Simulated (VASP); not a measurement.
Here is a VASP 6.6.1 calculation.

INCAR

```
AGGAC = 0.0
ALGO = Normal
EDIFF = 1E-7
EDIFFG = -0.01
ENCUT = 600
GGA = MK
IBRION = 2
ISIF = 3
ISMEAR = -1
LASPH = T
LCHARG = F
LREAL = F
LUSE_VDW = T
LWAVE = F
NELM = 100
NSW = 60
PARAM1 = 0.1234
PARAM2 = 0.711357
PREC = Accurate
SIGMA = 0.05
ZAB_VDW = -1.8867
```

The input KPOINTS:

```
k-points
0
Gamma
  9 9 7
```

Contents of POSCAR:

```
TiPd
1.0
    2.8147090400      0.0000000000      0.0000000000
    0.0000000000      2.8147090400      0.0000000000
    0.0000000000      0.0000000000      3.8657642400
Pd Ti
1 1
Direct
    0.5000000000      0.5000000000      0.5000000000
    0.0000000000      0.0000000000      0.0000000000
```

Potentials or basis: VASP PAW PBE potentials, release 64 (Pd, Ti_sv).

Launch:

```console
$ cat potpaw_PBE.64/Pd/POTCAR potpaw_PBE.64/Ti_sv/POTCAR > POTCAR
$ mpirun -np 1 vasp_std > vasp.out
```

What does it give for the space group after relaxing (to 0.05 Å)?

P4/mmm (No. 123).

What does it give for the relaxed volume?

15.25 Å³/atom.

Final structure:
```
Pd Ti
1.0
     2.81860    0.00000    0.00000
     0.00000    2.81860    0.00000
     0.00000    0.00000    3.84029
Pd Ti
1 1
Direct
  0.50000 0.50000 0.50000
  0.00000 0.00000 0.00000
```

Caveat: the PAW data sets were made with another functional, which shifts forces and pressure a little.

Run time: the rev-vdW-DF2 cell relaxation behind this (2 atoms in its input) took 2.1 min of wall time on one MPI rank of Intel Xeon 6975P-C (Granite Rapids). The host was shared, so the time is rough.
